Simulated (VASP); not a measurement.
# BiTeBr: how numerical settings change the zone-centre modes, part 3 of 3

Aim: test the modes of BiTeBr against the numerical settings. The starting structure is a computed structure from the Materials Project.

VASP 6.6.1.

Results so far: reference A1 (2) 161.3 cm⁻¹; a 5×5×3 mesh A1 (2) 159.9 cm⁻¹; a cutoff of 240 eV A1 (2) 161.6 cm⁻¹.

**5. Modes with a 12×12×6 mesh**

Level of this step: LDA; plane waves and PAW (Bi_d, Te, Br) (VASP).

Against step 2 the input has a 12×12×6 mesh.

Contents of INCAR:

```
SYSTEM = BiTeBr
PREC = Accurate
ENCUT = 450
EDIFF = 1E-08
NELM = 100
ISMEAR = 0
SIGMA = 0.03
LREAL = .FALSE.
ALGO = Normal
GGA = CA
NBANDS = 20
LORBIT = 11
LWAVE = .FALSE.
LCHARG = .FALSE.
KPAR = 4
IBRION = 8
LEPSILON = .TRUE.
LPEAD = .TRUE.
ISIF = 2
```

Contents of POSCAR:

```
BiTeBr
1.0
    4.2308418569      0.0000000000      0.0000000000
   -2.1154209285      3.6640165275      0.0000000000
    0.0000000000      0.0000000000      6.3206792684
Bi Te Br
1 1 1
Direct
    0.0000000000      0.0000000000      0.0062632469
    0.3333333333      0.6666666667      0.2809278564
    0.6666666667      0.3333333333      0.7128088967
```

Contents of KPOINTS:

```
Automatic mesh
0
Gamma
12 12 6
0 0 0
```

The projector-augmented-wave data sets are Bi_d, Te and Br (LDA family, release 64).

Launch:

```
mpirun -np 4 vasp_std
```

What it wrote:

```text
[... set-up lines as in an earlier step ...]
 entering main loop
       N       E                     dE             d eps       ncg     rms          rms(c)
DAV:   1     0.220504493546E+03    0.22050E+03   -0.11933E+04  4000   0.119E+03
DAV:   2     0.845068098309E+01   -0.21205E+03   -0.20489E+03  4588   0.311E+02
DAV:   3    -0.114954108299E+02   -0.19946E+02   -0.19599E+02  4980   0.105E+02
DAV:   4    -0.121065172677E+02   -0.61111E+00   -0.61033E+00  4656   0.211E+01
[...]
DAV:  12    -0.118578184922E+02    0.84583E-06   -0.40041E-06  4948   0.124E-02    0.893E-03
DAV:  13    -0.118578183756E+02    0.11659E-06   -0.12563E-06  4680   0.684E-03    0.181E-03
DAV:  14    -0.118578183715E+02    0.40936E-08   -0.92022E-08  4920   0.204E-03
   1 F= -.11857818E+02 E0= -.11857818E+02  d E =-.454337E-16
 Linear response reoptimize wavefunctions to high precision
DAV:   1    -0.118578183737E+02   -0.21946E-08   -0.66438E-09  4628   0.472E-04
DAV:   2    -0.118578183737E+02   -0.63665E-10   -0.18966E-10  2836   0.114E-04
 Linear response to external field (no local field effect), progress :
[...]
RMM:  12    -0.139374536269E+00   -0.61594E-08    0.15459E-08 36460   0.370E-05    0.885E-07
 first order change of Fermi-energy  -0.25866E-04
 force on displaced ion       3 direction 1 :  -1.693  -0.000  -0.000
 Born effective charge ion    3 direction 1 :  -3.008  -0.000  -0.000
 Linear response progress:
  Degree of freedom:   6/  6
       N       E                     dE             d eps       ncg     rms          rms(c)
RMM:   1    -0.156424746709E+00   -0.15642E+00    0.11814E-01  8945   0.162E+00
RMM:   2    -0.155428835201E+00    0.99591E-03   -0.17351E-03  7021   0.293E-01    0.861E-02
RMM:   3    -0.155606753511E+00   -0.17792E-03   -0.29065E-04  7676   0.103E-01    0.546E-02
RMM:   4    -0.155731660908E+00   -0.12491E-03   -0.66721E-05  7377   0.441E-02    0.294E-02
[...]
RMM:  11    -0.155783579431E+00   -0.90904E-08   -0.16161E-07  8055   0.812E-05    0.628E-06
RMM:  12    -0.155783568966E+00    0.10465E-07   -0.75299E-08  8736   0.466E-05    0.279E-06
RMM:  13    -0.155783560735E+00    0.82309E-08    0.27390E-08  8106   0.325E-05    0.156E-06
 first order change of Fermi-energy  -0.51472E+00
 force on displaced ion       3 direction 3 :  -0.000  -0.000  -2.990
 Born effective charge ion    3 direction 3 :  -0.000   0.000  -2.131
 Born effective charges drift removed
 Linear response finished
```

Run time: 39 min. Hardware: 4 MPI ranks of AMD EPYC 7R43, shared host; peak memory 6.5 GiB.

OUTCAR, selected parts (step 5):

```text
  Total        0.0031302      0.0031302      0.0134430     -0.0000000     -0.0000000      0.0000000
  in kB        0.0511843      0.0511843      0.2198155     -0.0000000     -0.0000000      0.0000000
  external PRESSURE =       0.1073947 kB  Pullay stress =       0.0000000 kB

 POSITION                                       TOTAL-FORCE (eV/Angst)
 -----------------------------------------------------------------------------------
      0.00000      0.00000      0.03959        -0.000000     -0.000000     -0.006442
     -0.00000      2.44268      1.77565         0.000000      0.000000      0.004100
      2.11542      1.22134      4.50544        -0.000000     -0.000000      0.002342
 -----------------------------------------------------------------------------------
    total drift:                                0.000000      0.000000      0.000421

 MACROSCOPIC STATIC DIELECTRIC TENSOR (including local field effects in DFT)
 ------------------------------------------------------
          13.834053    -0.000000     0.000000
          -0.000000    13.834053    -0.000000
           0.000000    -0.000000     9.027766
 ------------------------------------------------------

 MACROSCOPIC STATIC DIELECTRIC TENSOR IONIC CONTRIBUTION
 ------------------------------------------------------
          20.710542    -0.000000     0.000000
          -0.000000    20.710542     0.000000
           0.000000     0.000000     2.816915
 ------------------------------------------------------

[... 1 part as in an earlier step ...]

[... 1 further part left out ...]
```

With a 12×12×6 mesh the modes are A1 (2) 161.4, E (2) 117.2, A1 (1) 110.7, E (1) 77.7 cm⁻¹; the largest shift is +0.1 cm⁻¹, in A1 (2), from the reference.

**6. Comparison**

```csv
run,A1 (2),E (2),A1 (1),E (1),core minutes
reference,161.3,117.2,110.8,77.6,62.9
a 5×5×3 mesh,159.9,117.7,112.1,77.9,23.1
a cutoff of 240 eV,161.6,117.5,111.1,77.7,26.9
a 12×12×6 mesh,161.4,117.2,110.7,77.7,157.0
```

Modes are in cm⁻¹, degenerate ones as one, matched between runs by symmetry and order. A number in brackets counts the listed modes of one symmetry from the lowest. The symmetry labels come from an automatic analysis and can be wrong where levels nearly coincide. Core minutes are wall time times ranks of the run shown, on a shared host.

**7. Summary of results**

```yaml
a1_2_reference: 161.3 cm⁻¹
e_1_reference: 77.6 cm⁻¹
a1_2_a_5x5x3_mesh: 159.9 cm⁻¹
e_1_a_5x5x3_mesh: 77.9 cm⁻¹
a1_2_a_cutoff_of_240_ev: 161.6 cm⁻¹
e_1_a_cutoff_of_240_ev: 77.7 cm⁻¹
a1_2_a_12x12x6_mesh: 161.4 cm⁻¹
e_1_a_12x12x6_mesh: 77.7 cm⁻¹
```

The largest change comes with a 5×5×3 mesh: -1.4 cm⁻¹ in A1 (2). On finer settings the modes change by up to +0.1 cm⁻¹ in A1 (2) with a 12×12×6 mesh, not denser along every axis. Other changes move the modes by more: -1.4 cm⁻¹ in A1 (2) with a 5×5×3 mesh and +0.3 cm⁻¹ in A1 (2) with a cutoff of 240 eV. The dielectric constants and Born charges in the logs aren't compared here; at a small gap they can be far off, and in a run without a gap they mean nothing. The frequencies are harmonic, and the splitting of polar modes by their long-range field is left out. Further runs on this material are not shown.

[Lines on the potential files, build, host, timing and source positions are cut from VASP's logs without a mark.]

[Logs are printed without paths, hosts, clocks, repeated set-up lines and the standing remarks that a program may print on its own settings, such as how far it seeks lower states.]

[Hosts, paths, dates, database ids (printed as entryN), source tags and the programs' standing remarks are cut or masked in the printed files.]
